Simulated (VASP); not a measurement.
# Sr3Hg: equation of state with PBE

Sr3Hg:

```
Hg Sr
1.0
     5.51300    0.00000    0.00000
     0.00000    5.51300    0.00000
     0.00000    0.00000    5.51300
Hg Sr
1 3
Direct
  0.00000 0.00000 0.00000
  0.00000 0.50000 0.50000
  0.50000 0.00000 0.50000
  0.50000 0.50000 0.00000
```

The cell comes from a database or a generator and needn't be the stable form of this composition.

```json
{
 "Program": "VASP 6.6.1",
 "Task": "equation of state",
 "Functional": "PBE",
 "Potentials or basis": "VASP PAW PBE potentials, release 64 (Hg, Sr_sv)",
 "Cutoff": "520 eV",
 "k mesh": "5 × 5 × 5",
 "Occupations": "fermi-dirac, width 0.05 eV",
 "Spin": "no spin polarisation",
 "Further INCAR settings": "ALGO = Normal; EDIFF = 1e-07; NBANDS = 29"
}
```

| Item | Value |
| --- | --- |
| Equilibrium volume | 41.66 Å³/atom |
| Bulk modulus | 14.3 GPa |
| Pressure derivative of the bulk modulus | 4.0 |

Energy against volume, from the lowest point:
```tsv
volume (Å³/atom)	energy (meV/atom)
39.376	6.11
40.214	2.34
41.052	0.36
41.889	0.00
42.727	1.11
43.565	3.55
44.403	7.19
```

All runs of the series together: 8.7 min on 1 thread of AMD EPYC 7R43 64-Core Processor (Zen 3), with other jobs on the host.

The run has no spin-orbit coupling, so splittings on Hg are missing.
